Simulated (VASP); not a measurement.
# B18HN18 (a cell with a defect) in VASP: settings compared, part 2 of 2

VASP 6.6.1. Earlier steps stand in the parts before.

## 3. Single point, LDA

Input file INCAR:

```
PREC     = Accurate       # precision mode
ENCUT    = 520            # plane-wave cutoff, eV
EDIFF    = 1E-6           # SCF threshold, eV
ISMEAR   = -1             # smearing method
SIGMA    = 0.01           # smearing width, eV
LREAL    = Auto         
LASPH    = True           # aspherical terms in the spheres
NELM     = 120            # most SCF steps
ALGO     = Normal         # electronic algorithm
ISIF     = 2              # what is computed and relaxed
LWAVE    = False          # write WAVECAR
LCHARG   = False          # write CHGCAR
NBANDS   = 96             # bands
NELECT   = 144.0        
GGA_COMPAT= False
```

Input file KPOINTS:

```
Automatic mesh
0
Gamma
  1 1 1
  0.25 0.25 0.25
```

Input file POSCAR:

```
B18HN18
1.0
    7.4650312800      0.0000000000      0.0000000000
   -3.7325156400      6.4649067300      0.0000000000
    0.0000000000      0.0000000000      6.4954828800
B N H
18 18 1
Direct
    0.1101621200      0.2166269900      0.2450553300
    0.2184055500      0.1044704000      0.7521201800
    0.1094402400      0.5495018100      0.2483217600
    0.2171638600      0.4377842600      0.7560352200
    0.1101455900      0.8831669400      0.2453279800
    0.2170662700      0.7697462800      0.7580760200
    0.4427514200      0.2161021500      0.2483197500
    0.5506373700      0.1042960500      0.7533639400
    0.4422534100      0.5487112800      0.2454222800
    0.5505446500      0.4365944300      0.7525356200
    0.4423266400      0.8831389200      0.2460372000
    0.5421541200      0.7661610500      0.7478705700
    0.7758056700      0.2165456900      0.2458445600
    0.8887574800      0.1126936500      0.7468906300
    0.7757577300      0.5487436200      0.2454149100
    0.8852457400      0.4378900500      0.7580303800
    0.7761468000      0.8829260800      0.2338419300
    0.8885819800      0.7664524300      0.7469086400
    0.1071291000      0.2151892500      0.7529667700
    0.2201123900      0.1054299500      0.2464678300
    0.1068853100      0.5481040000      0.7573634700
    0.2201572600      0.4387898600      0.2477647100
    0.1069222700      0.8811809000      0.7544406800
    0.2201443300      0.7720990500      0.2486263000
    0.4403158400      0.2146634100      0.7517157600
    0.5534734500      0.1053831500      0.2478953700
    0.4398212700      0.5478641800      0.7534788200
    0.5534571500      0.4387427400      0.2470008600
    0.4399361100      0.8813681800      0.7559051900
    0.5536792600      0.7721832600      0.2415207900
    0.7736100100      0.2149712600      0.7550303900
    0.8867804600      0.1052838100      0.2410436900
    0.7738496400      0.5480878800      0.7552500200
    0.8868196900      0.4387355600      0.2483876200
    0.7733128300      0.8814577900      0.7074026100
    0.8866892300      0.7721597200      0.2405952300
    0.7716804000      0.8804561300      0.5458114400
```

Potentials or basis: VASP PAW LDA potentials, release 64 (B, N, H).

Run with:

```console
$ cat potpaw_LDA.64/B/POTCAR potpaw_LDA.64/N/POTCAR potpaw_LDA.64/H/POTCAR > POTCAR
$ mpirun -np 1 vasp_std > vasp.out
```

Wall time 3.2 min (1 thread of Intel Xeon 6975P-C (Granite Rapids), shared host); peak memory 0.36 GiB.

Results (log left out):

| Item | Value |
| --- | --- |
| Free energy | -354.5135 eV |
| Largest force | 0.469 eV/Å |

Forces in eV/Å, atoms in the order of the input:
```
B   -0.179  0.106 -0.006
B    0.189 -0.134  0.005
B   -0.198  0.107 -0.005
B    0.176 -0.097  0.035
B   -0.185  0.095 -0.011
B    0.204 -0.080 -0.011
B   -0.199  0.115 -0.007
B    0.177 -0.092  0.014
B   -0.169  0.108 -0.006
B    0.217 -0.099  0.006
B   -0.192  0.100  0.000
B    0.192 -0.029 -0.033
B   -0.195  0.115 -0.003
B    0.129 -0.135 -0.036
B   -0.182  0.101 -0.009
B    0.173 -0.143 -0.014
B   -0.175  0.088  0.010
B    0.104 -0.069  0.035
N   -0.181  0.102  0.012
N    0.197 -0.105  0.001
N   -0.177  0.101  0.013
N    0.186 -0.115 -0.013
N   -0.171  0.126 -0.010
N    0.185 -0.099 -0.030
N   -0.226  0.136  0.006
N    0.197 -0.103 -0.029
N   -0.194  0.087  0.016
N    0.186 -0.110 -0.010
N   -0.198  0.011 -0.014
N    0.197 -0.090  0.022
N   -0.118  0.176  0.002
N    0.171 -0.121  0.021
N   -0.200  0.087 -0.030
N    0.178 -0.106 -0.024
N   -0.095  0.044  0.457
N    0.174 -0.091  0.047
H    0.002  0.010 -0.400
```

Levels at points of the mesh, in eV from the Fermi level:
```
           k point  band 68  band 69  band 70  band 71  band 72  band 73  band 74  band 75  band 76  band 77
(0.25, 0.25, 0.25)    -1.19    -0.77    -0.64    -0.53    -0.27     3.79     4.16     4.36     4.79     5.18
```

Caveat: the k points lie up to 0.97 Å⁻¹ apart; the cell carries a net charge on a neutralising background, which shifts energy and pressure; the cell is charged against a uniform background, so pressure and absolute levels hang on convention.

## 4. Single point, LDA

Input file INCAR:

```
  PREC = Accurate
  ENCUT = 520
  EDIFF = 1E-6
  ISMEAR = -1
  SIGMA = 0.01
  LREAL = Auto
  LASPH = True
  NELM = 120
  ALGO = Normal
  ISIF = 2
  LWAVE = False
  LCHARG = False
  GGA = CA
  NELECT = 144.0
  NBANDS = 96
  GGA_COMPAT = False
```

KPOINTS is that of step 3.

Input file POSCAR:

```
B18HN18
1.0
    7.4650312800      0.0000000000      0.0000000000
   -3.7325156400      6.4649067300      0.0000000000
    0.0000000000      0.0000000000      6.4954828800
B N H
18 18 1
Direct
    0.1091862900      0.2152326800      0.2445981000
    0.2177184600      0.1044498300      0.7515665800
    0.1092481700      0.5496738700      0.2451087400
    0.2093776100      0.4340668300      0.7470924000
    0.1096682000      0.8826282700      0.2471986700
    0.2177942500      0.7721873000      0.7524458500
    0.4426779500      0.2152579800      0.2443783900
    0.5524104200      0.1057731400      0.7571114400
    0.4430433700      0.5493810400      0.2331804800
    0.5557303200      0.4342919400      0.7457989500
    0.4427024600      0.8830628600      0.2447394100
    0.5559197100      0.7806194500      0.7458123400
    0.7763566100      0.2160156400      0.2471996400
    0.8843346300      0.1056730000      0.7553943600
    0.7770580200      0.5496719900      0.2442951300
    0.8842250200      0.4376135300      0.7574821300
    0.7770684200      0.8831296200      0.2440763300
    0.8855558700      0.7723307400      0.7512597100
    0.1069757500      0.2157442200      0.7527938700
    0.2204013600      0.1052487200      0.2459448700
    0.1070970400      0.5492404000      0.7552963200
    0.2206203600      0.4387156400      0.2410222400
    0.1074530800      0.8825302900      0.7506758900
    0.2204043700      0.7719169200      0.2467612300
    0.4409965600      0.2159355400      0.7541674800
    0.5537533600      0.1052391600      0.2471542000
    0.4404412000      0.5493430000      0.7064466400
    0.5536487400      0.4386711900      0.2397641900
    0.4407396600      0.8828697000      0.7539714800
    0.5536903200      0.7717686700      0.2402076700
    0.7740277100      0.2159710100      0.7568432700
    0.8870925100      0.1052858000      0.2468021800
    0.7740462200      0.5490228700      0.7537251500
    0.8870873000      0.4386262500      0.2474769400
    0.7742570700      0.8830705600      0.7522070200
    0.8870545800      0.7719461100      0.2454741200
    0.4383841100      0.5482876200      0.5448883500
```

Run with:

```console
$ cat potpaw_LDA.64/B/POTCAR potpaw_LDA.64/N/POTCAR potpaw_LDA.64/H/POTCAR > POTCAR
$ mpirun -np 1 vasp_std > vasp.out
```

Run time: 3.8 min. Hardware: 1 thread of Intel Xeon 6975P-C (Granite Rapids), shared host; peak memory 0.36 GiB.

It converged, with:

* Free energy: -354.5142 eV
* Largest force: 0.468 eV/Å

Forces on the atoms (eV/Å):
```
B   -0.165  0.105 -0.006
B    0.203 -0.094  0.007
B   -0.188  0.099  0.000
B    0.173 -0.039 -0.022
B   -0.196  0.115 -0.005
B    0.174 -0.099  0.013
B   -0.172  0.103 -0.009
B    0.170 -0.146 -0.011
B   -0.164  0.097  0.003
B    0.099 -0.065  0.044
B   -0.182  0.116  0.001
B    0.127 -0.142 -0.024
B   -0.190  0.106 -0.004
B    0.174 -0.098  0.036
B   -0.178  0.100 -0.009
B    0.204 -0.080 -0.010
B   -0.172  0.105 -0.001
B    0.181 -0.135  0.005
N   -0.182  0.089  0.012
N    0.175 -0.103 -0.008
N   -0.193  0.013 -0.019
N    0.192 -0.096  0.016
N   -0.224  0.134  0.010
N    0.192 -0.106 -0.027
N   -0.199  0.090 -0.032
N    0.172 -0.104 -0.021
N   -0.086  0.045  0.457
N    0.162 -0.095  0.043
N   -0.110  0.174  0.001
N    0.165 -0.120  0.019
N   -0.172  0.104  0.005
N    0.178 -0.109 -0.015
N   -0.168  0.132 -0.018
N    0.181 -0.104 -0.026
N   -0.169  0.101  0.005
N    0.187 -0.106 -0.001
H    0.004  0.011 -0.407
```

Levels at points of the mesh, in eV from the Fermi level:
```tsv
k point	band 68	band 69	band 70	band 71	band 72	band 73	band 74	band 75	band 76	band 77
(0.25, 0.25, 0.25)	-1.20	-0.77	-0.64	-0.53	-0.26	3.79	4.16	4.37	4.79	5.18
```

Caveat: the k points lie up to 0.97 Å⁻¹ apart; the cell carries a net charge on a neutralising background, which shifts energy and pressure; the cell is charged against a uniform background, so pressure and absolute levels hang on convention.
